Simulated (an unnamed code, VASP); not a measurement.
# NiSe (Sederholmite) in two plane-wave programs, part 2 of 2

One calculation is typed for both programs; each brings its own data sets and cutoff. How far apart do they land?  The cell comes out of the VASP series on this material, whose earlier steps may have relaxed, scaled or displaced it; both programs get it as it stands.

VASP 6.6.1 and the unnamed code.

So far: Starting point; the unnamed code: relaxation of cell and atoms, LDA, DFT+U.

## Step 3: VASP: relaxation of cell and atoms, LDA, DFT+U

Level of this step: LDA, DFT+U (Ni d 6.2 eV), spin-polarised from an antiferromagnetic start; plane waves and PAW (Se, Ni) (VASP).

The same cell, functional (in two slightly different forms), mesh and smearing now go to VASP, with its own data sets and cutoff.

Lines of VASP's logs that name or quote its potential files are left out.

Contents of INCAR:

```
SYSTEM = NiSe
PREC = Accurate
ENCUT = 450
EDIFF = 1E-06
NELM = 100
ISMEAR = 0
SIGMA = 0.05
LREAL = .FALSE.
ALGO = Normal
GGA = CA
NBANDS = 24
ISPIN = 2
MAGMOM = 0 0 1 -1
LDAU = .TRUE.
LDAUTYPE = 2
LDAUL = -1 2
LDAUU = 0 6.2
LDAUJ = 0 0
LDAUPRINT = 1
LASPH = .TRUE.
LMAXMIX = 4
LORBIT = 11
LWAVE = .FALSE.
LCHARG = .FALSE.
KPAR = 8
IBRION = 2
NSW = 50
ISIF = 3
EDIFFG = -0.006
```

Contents of POSCAR:

```
NiSe
1.0
    3.5975257383      0.0000000000      0.0000000000
   -1.7987628692      3.1155486802      0.0000000000
    0.0000000000      0.0000000000      5.3027573964
Se Ni
2 2
Direct
    0.6666666667      0.3333333333      0.7500000000
    0.3333333333      0.6666666667      0.2500000000
    0.0000000000      0.0000000000      0.5000000000
    0.0000000000      0.0000000000      0.0000000000
```

Contents of KPOINTS:

```
Automatic mesh
0
Gamma
12 12 6
0 0 0
```

Potentials, in the order of the species: Se and Ni (LDA family, release 64).

Command:

```console
mpirun -np 8 vasp_std
```

Numbers of over 12 decimals in the logs are rounded to 6 here.

The program printed:

```text
[banner, memory and clock lines left out]
running    8 mpi-ranks, on    1 nodes
 distrk:  each k-point on    1 cores,    8 groups
 distr:  one band on    1 cores,    1 groups

 POSCAR found type information on POSCAR SeNi
 POSCAR found :  2 types and       4 ions
|                                                                             |
|           W    W    AA    RRRRR   N    N  II  N    N   GGGG   !!!           |
|           W    W   A  A   R    R  NN   N  II  NN   N  G    G  !!!           |
|           W    W  A    A  R    R  N N  N  II  N N  N  G       !!!           |
|           W WW W  AAAAAA  RRRRR   N  N N  II  N  N N  G  GGG   !            |
|           WW  WW  A    A  R   R   N   NN  II  N   NN  G    G                |
|           W    W  A    A  R    R  N    N  II  N    N   GGGG   !!!           |
|                                                                             |
|     For optimal performance we recommend to set                             |
|       NCORE = 2 up to number-of-cores-per-socket                            |
|     NCORE specifies how many cores store one orbital (NPAR=cpu/NCORE).      |
|     This setting can greatly improve the performance of VASP for DFT.       |
|     The default, NCORE=1 might be grossly inefficient on modern             |
|     multi-core architectures or massively parallel machines. Do your        |
|     Unfortunately you need to use the default for GW and RPA                |
|     calculations (for HF NCORE is supported but not extensively tested      |
|     yet).                                                                   |
|                                                                             |

 LDA part: xc-table for (Slater(with rela. corr.)+CA(PZ))
 , standard interpolation
 POSCAR, INCAR and KPOINTS ok, starting setup
 FFT: planning ... GRIDC
 FFT: planning ... GRID_SOFT
 FFT: planning ... GRID
 WAVECAR not read
 entering main loop
       N       E                     dE             d eps       ncg     rms          rms(c)
DAV:   1     0.197533380562E+03    0.19753E+03   -0.13063E+04  7328   0.137E+03
DAV:   2     0.120997051041E+00   -0.19741E+03   -0.18588E+03  7752   0.290E+02
DAV:   3    -0.153463987894E+02   -0.15467E+02   -0.15088E+02  9096   0.984E+01
DAV:   4    -0.156367651954E+02   -0.29037E+00   -0.28997E+00  8120   0.132E+01
DAV:   5    -0.156428832457E+02   -0.61181E-02   -0.61176E-02 10344   0.186E+00    0.130E+01
DAV:   6    -0.160814724096E+02   -0.43859E+00   -0.33605E+00  8112   0.426E+01    0.798E+00
DAV:   7    -0.160088790469E+02    0.72593E-01   -0.17199E+00  8560   0.329E+01    0.627E+00
DAV:   8    -0.162281742357E+02   -0.21930E+00   -0.43527E-01 11568   0.190E+01    0.470E+00
DAV:   9    -0.162857896263E+02   -0.57615E-01   -0.23751E-01 11320   0.883E+00    0.331E+00
DAV:  10    -0.162986426984E+02   -0.12853E-01   -0.26365E-01 12416   0.135E+01    0.154E+00
DAV:  11    -0.163197044277E+02   -0.21062E-01   -0.17316E-01 10760   0.471E+00    0.601E-01
DAV:  12    -0.163212774090E+02   -0.15730E-02   -0.12519E-02  9528   0.174E+00    0.414E-01
DAV:  13    -0.163240120356E+02   -0.27346E-02   -0.48762E-03 10360   0.264E+00    0.267E-01
DAV:  14    -0.163237986998E+02    0.21334E-03   -0.40691E-03  9088   0.114E+00    0.103E-01
DAV:  15    -0.163240473400E+02   -0.24864E-03   -0.96680E-04  9384   0.642E-01    0.233E-02
DAV:  16    -0.163240546943E+02   -0.73543E-05   -0.64529E-05  8464   0.723E-02    0.163E-02
DAV:  17    -0.163240564793E+02   -0.17850E-05   -0.38846E-06  8984   0.601E-02    0.890E-03
DAV:  18    -0.163240569714E+02   -0.49206E-06   -0.37565E-06  7480   0.383E-02
   1 F= -.16324057E+02 E0= -.16323769E+02  d E =-.163241E+02  mag=    -0.0000
 curvature:   0.00 expect dE= 0.000E+00 dE for cont linesearch  0.000E+00
 trial: gam= 0.00000 g(F)=  0.140E-48 g(S)=  0.954E-04 ort = 0.000E+00 (trialstep = 0.100E+01)
 search vector abs. value=  0.954E-04
 bond charge predicted
       N       E                     dE             d eps       ncg     rms          rms(c)
DAV:   1    -0.163254199978E+02   -0.13635E-02   -0.16008E-02  7472   0.215E+00    0.328E-01
DAV:   2    -0.163247114426E+02    0.70856E-03   -0.11550E-02  8024   0.290E+00    0.350E-01
DAV:   3    -0.163242009727E+02    0.51047E-03   -0.25852E-03  8080   0.152E+00    0.101E-01
DAV:   4    -0.163241349249E+02    0.66048E-04   -0.24675E-04 10288   0.292E-01    0.381E-02
DAV:   5    -0.163241233144E+02    0.11610E-04   -0.15297E-04  9632   0.872E-02    0.305E-02
DAV:   6    -0.163241174914E+02    0.58230E-05   -0.18463E-05  8696   0.109E-01    0.107E-02
DAV:   7    -0.163241185228E+02   -0.10314E-05   -0.49560E-06  8272   0.192E-02    0.608E-03
DAV:   8    -0.163241185328E+02   -0.10030E-07   -0.57531E-07  4160   0.156E-02
   2 F= -.16324119E+02 E0= -.16323819E+02  d E =-.615614E-04  mag=     0.0000
 trial-energy change:   -0.000062  1 .order   -0.000032   -0.000095    0.000031
 step:   0.8903(harm=  0.7538)  dis= 0.00000  next Energy=   -16.324120 (dE=-0.632E-04)
 reached required accuracy - stopping structural energy minimisation
```

Hardware: 8 MPI ranks of AMD EPYC 9R14 (Zen 4), shared host.

OUTCAR, selected parts (step 3):

```text
ion  position               nearest neighbor table
   1  0.667  0.333  0.750-   3 2.46   4 2.46   3 2.46   4 2.46   3 2.46   4 2.46
   2  0.333  0.667  0.250-   3 2.46   4 2.46   3 2.46   4 2.46   3 2.46   4 2.46
   3  0.000  0.000  0.500-   1 2.46   2 2.46   1 2.46   2 2.46   1 2.46   2 2.46   4 2.65   4 2.65

  LATTYP: Found a hexagonal cell.
 ALAT       =     3.5975257383
 C/A-ratio  =     1.4740012392

 Subroutine GETGRP returns: Found 24 space group operations
 (whereof 12 operations were pure point group operations)

The static configuration has the point symmetry D_3d.
 The point group associated with its full space group is D_6h.

 Found     76 irreducible k-points:

   k-points           NKPTS =     76   k-points in BZ     NKDIM =     76   number of bands    NBANDS=     24

   dimension x,y,z NGX =    28 NGY =   28 NGZ =   40
   dimension x,y,z NGXF=    56 NGYF=   56 NGZF=   80

   ENCUT  =  450.0 eV  33.07 Ry    5.75 a.u.   6.22  6.22  9.17*2*pi/ulx,y,z

   NELECT =      32.0000    total number of electrons

 k-points in reciprocal lattice and weights: Automatic mesh
   0.00000000  0.00000000  0.00000000       0.001
   0.08333333  0.00000000  0.00000000       0.007
   0.16666667 -0.00000000  0.00000000       0.007
   0.25000000  0.00000000  0.00000000       0.007
   0.33333333 -0.00000000  0.00000000       0.007
   0.41666667  0.00000000  0.00000000       0.007
   0.50000000  0.00000000  0.00000000       0.003
   0.08333333  0.08333333  0.00000000       0.007
   0.16666667  0.08333333  0.00000000       0.014
[...]
0.33333333  0.25000000  0.50000000       0.014
   0.33333333  0.33333333  0.50000000       0.002

atom =   3  type =  2  l = 2

 onsite density matrix

spin component  1

[...]
0.9710 -0.0000  0.0000 -0.0144  0.0000
 -0.0000  0.9778 -0.0000 -0.0000 -0.0144
  0.0000 -0.0000  0.9639 -0.0000  0.0000
 -0.0144 -0.0000 -0.0000  0.9778  0.0000
  0.0000 -0.0144  0.0000  0.0000  0.9710

 occupancies and eigenvectors

  o =  0.4211  v = -0.5552  0.2639  0.0000  0.7651 -0.1915  0.0000  0.0000  0.0000  0.0000  0.0000      0.0000  0.0000  0.0000  0.0000  0.0000  0.0000  0.0000  0.0000  0.0000  0.0000
  o =  0.4211  v =  0.1915  0.7651  0.0000 -0.2639 -0.5552  0.0000  0.0000  0.0000  0.0000  0.0000      0.0000  0.0000  0.0000  0.0000  0.0000  0.0000  0.0000  0.0000  0.0000  0.0000
  o =  0.9542  v =  0.0000  0.0000 -1.0000  0.0000  0.0000  0.0000  0.0000  0.0000  0.0000  0.0000      0.0000  0.0000  0.0000  0.0000  0.0000  0.0000  0.0000  0.0000  0.0000  0.0000
  o =  0.9568  v =  0.7651  0.1915  0.0000  0.5552  0.2640  0.0000  0.0000  0.0000  0.0000  0.0000      0.0000  0.0000  0.0000  0.0000  0.0000  0.0000  0.0000  0.0000  0.0000  0.0000
  o =  0.9568  v = -0.2640  0.5552  0.0000 -0.1915  0.7651  0.0000  0.0000  0.0000  0.0000  0.0000      0.0000  0.0000  0.0000  0.0000  0.0000  0.0000  0.0000  0.0000  0.0000  0.0000
  o =  0.9596  v =  0.0000  0.0000  0.0000  0.0000  0.0000 -0.7414 -0.2024  0.0000 -0.5864 -0.2558      0.0000  0.0000  0.0000  0.0000  0.0000  0.0000  0.0000  0.0000  0.0000  0.0000
  o =  0.9596  v =  0.0000  0.0000  0.0000  0.0000  0.0000 -0.2558  0.5864 -0.0000 -0.2024  0.7414      0.0000  0.0000  0.0000  0.0000  0.0000  0.0000  0.0000  0.0000  0.0000  0.0000
  o =  0.9639  v =  0.0000  0.0000  0.0000  0.0000  0.0000  0.0000  0.0000  1.0000  0.0000  0.0000      0.0000  0.0000  0.0000  0.0000  0.0000  0.0000  0.0000  0.0000  0.0000  0.0000
  o =  0.9892  v =  0.0000  0.0000  0.0000  0.0000  0.0000 -0.5864  0.2558 -0.0000  0.7414 -0.2024      0.0000  0.0000  0.0000  0.0000  0.0000  0.0000  0.0000  0.0000  0.0000  0.0000
  o =  0.9892  v =  0.0000  0.0000  0.0000  0.0000  0.0000  0.2024  0.7414 -0.0000 -0.2558 -0.5864      0.0000  0.0000  0.0000  0.0000  0.0000  0.0000  0.0000  0.0000  0.0000  0.0000

 average (electrostatic) potential at core
       1 -57.1409       2 -57.1409       3 -83.5067       4 -83.5067

 E-fermi :   7.9434

 spin component 1
 k-point     1 :       0.0000    0.0000    0.0000
  band No.  band energies     occupation
    ...
     11       4.9852      1.00000
     12       5.4185      1.00000
     13       5.4185      1.00000
     14       6.7458      1.00000
     15       6.7458      1.00000
     16       8.0568      0.00067
     17       9.2367      0.00000
     18       9.2367      0.00000
     19      10.9290      0.00000
     20      11.5030      0.00000
    ...

 k-point     2 :       0.0833    0.0000    0.0000
  band No.  band energies     occupation
    ...
     11       4.9673      1.00000
     12       5.2597      1.00000
     13       5.3837      1.00000
     14       6.1820      1.00000
     15       6.6081      1.00000
     16       8.0231      0.01214
     17       8.9386      0.00000
     18       9.2715      0.00000
     19      11.5685      0.00000
     20      12.0827      0.00000
    ...

 k-point     3 :       0.1667   -0.0000    0.0000
  band No.  band energies     occupation
    ...
     12       4.9250      1.00000
     13       5.1944      1.00000
     14       5.2729      1.00000
     15       6.2783      1.00000
     16       7.6313      1.00000
     17       8.8338      0.00000
     18       9.3593      0.00000
     19      12.2600      0.00000
     20      13.0670      0.00000
     21      14.3147      0.00000
    ...

 k-point     4 :       0.2500    0.0000    0.0000
  band No.  band energies     occupation
    ...
     12       4.4432      1.00000
     13       4.8526      1.00000
     14       5.0518      1.00000
     15       5.9416      1.00000
     16       7.0359      1.00000
     17       8.8541      0.00000
     18       9.4653      0.00000
     19      12.0581      0.00000
     20      13.3239      0.00000
     21      13.6162      0.00000
    ...

 k-point     5 :       0.3333   -0.0000    0.0000
  band No.  band energies     occupation
    ...
     12       3.9520      1.00000
     13       4.6600      1.00000
     14       4.7039      1.00000
     15       5.7399      1.00000
     16       6.5013      1.00000
     17       8.6660      0.00000
     18       9.5590      0.00000
     19      11.7234      0.00000
     20      12.8552      0.00000
     21      13.0163      0.00000
    ...

 k-point     6 :       0.4167    0.0000    0.0000
  band No.  band energies     occupation
    ...
     12       3.7257      1.00000
     13       4.3377      1.00000
     14       4.3386      1.00000
     15       5.6561      1.00000
     16       6.1266      1.00000
     17       8.3964      0.00000
     18       9.6217      0.00000
     19      11.5330      0.00000
     20      12.4096      0.00000
     21      12.8449      0.00000
    ...

  Total        0.0219796      0.0219796      0.0053395     -0.0000000      0.0000000      0.0000000
  in kB        0.5936044      0.5936044      0.1442032     -0.0000000      0.0000000      0.0000000
  external PRESSURE =       0.4438040 kB  Pullay stress =       0.0000000 kB

  energy-cutoff  :      450.00
  volume of cell :       59.32
      direct lattice vectors                 reciprocal lattice vectors
     3.595229276  0.000000000  0.000000000     0.278146378  0.160587886 -0.000000000
    -1.797614638  3.113559885  0.000000000    -0.000000000  0.321175772 -0.000000000
     0.000000000  0.000000000  5.299687405     0.000000000  0.000000000  0.188690374

 POSITION                                       TOTAL-FORCE (eV/Angst)
 -----------------------------------------------------------------------------------
      1.79761      1.03785      3.97477        -0.000000      0.000000      0.000000
     -0.00000      2.07571      1.32492         0.000000     -0.000000      0.000000
      0.00000      0.00000      2.64984         0.000000     -0.000000      0.000000
      0.00000      0.00000      0.00000         0.000000     -0.000000      0.000000
 -----------------------------------------------------------------------------------
    total drift:                                0.000000     -0.000000      0.000000

  FREE ENERGIE OF THE ION-ELECTRON SYSTEM (eV)
  ---------------------------------------------------
  free  energy   TOTEN  =       -16.3241185328 eV

  energy  without entropy=      -16.3235190417  energy(sigma->0) =      -16.32381879

 reached required accuracy - stopping structural energy minimisation

 total charge
# of ion       s       p       d       tot
------------------------------------------
    1        1.460   2.379   0.060   3.900
    2        1.460   2.379   0.060   3.900
    3        0.390   0.457   8.540   9.387
    4        0.390   0.457   8.540   9.387
--------------------------------------------------
tot          3.701   5.673  17.200  26.574

 magnetization (x)
# of ion       s       p       d       tot
------------------------------------------
    1        0.000   0.000   0.000   0.000
    2        0.000   0.000   0.000   0.000
    3       -0.006  -0.018   1.151   1.127
    4        0.006   0.018  -1.151  -1.127
--------------------------------------------------
tot          0.000   0.000  -0.000  -0.000

[... 1 further part left out ...]
```

The magnetic state follows from one typed start and may not be the lowest. The run keeps the 24 symmetry operations of its start, so it cannot find a distortion of lower symmetry.

## Step 4: Side by side

Known differences besides the PAW data sets themselves: U acts on the PAW sphere in VASP and on atomic orbitals in the unnamed code, so only states and trends compare; the two LDA forms differ slightly; both relaxations stop at a tolerance, which leaves soft axes loose, and VASP keeps its plane-wave basis; the data sets hold 68 valence electrons in the unnamed code (default PAW (the set named soft_2) files) and 32 in VASP; the cutoff is 420 eV in the unnamed code and 450 eV in VASP; the unnamed code makes its cores anew for this functional, VASP keeps those of its LDA data sets; the unnamed code adds a Pulay correction to the stress that steers its cell, VASP none; site moments are counted in spheres of each program's own size. Total energies have different zeros and are not compared.

Both answers:

```
                                         quantity  unnamed  VASP  difference
                                      volume (Å³)   61.28  59.32     +3.29 %
edge a after relaxation, in the typed setting (Å)   3.654  3.595     +1.64 %
edge c after relaxation, in the typed setting (Å)   5.300  5.300     +0.01 %
                                total moment (μB)   -0.09   0.00       -0.09
                               moment on Ni3 (μB)    1.02   1.13       -0.11
                               moment on Ni4 (μB)   -1.07  -1.13       +0.05
```

The walks stopped with -0.01 GPa left in the unnamed code and 0.04 GPa in VASP; each walk ends within a tolerance, so the volume difference is uncertain by about these residues over the bulk modulus, most in soft cells.

## Step 5: Results

```
difference in moment on Ni3 (relaxation of cell and atoms, LDA, DFT+U) : -0.11 μB
difference in volume (relaxation of cell and atoms, LDA, DFT+U)        : +3.3 %
```

The difference in moment on Ni3 is -0.11 μB (relaxation of cell and atoms, LDA, DFT+U). Among the rows given in per cent, the largest difference of the relaxation of cell and atoms, LDA, DFT+U pair is in volume, +3.3 %. How closely two codes agree says nothing of how well the functional describes the real material.

[Lines on the potential files, build, host, timing and source positions are cut from VASP's logs without a mark.]

[Logs are printed without paths, hosts, clocks, repeated set-up lines and the standing remarks that a program may print on its own settings, such as how far it seeks lower states.]

[Hosts, paths, dates, database ids (printed as entryN), source tags and the programs' standing remarks are cut or masked in the printed files.]
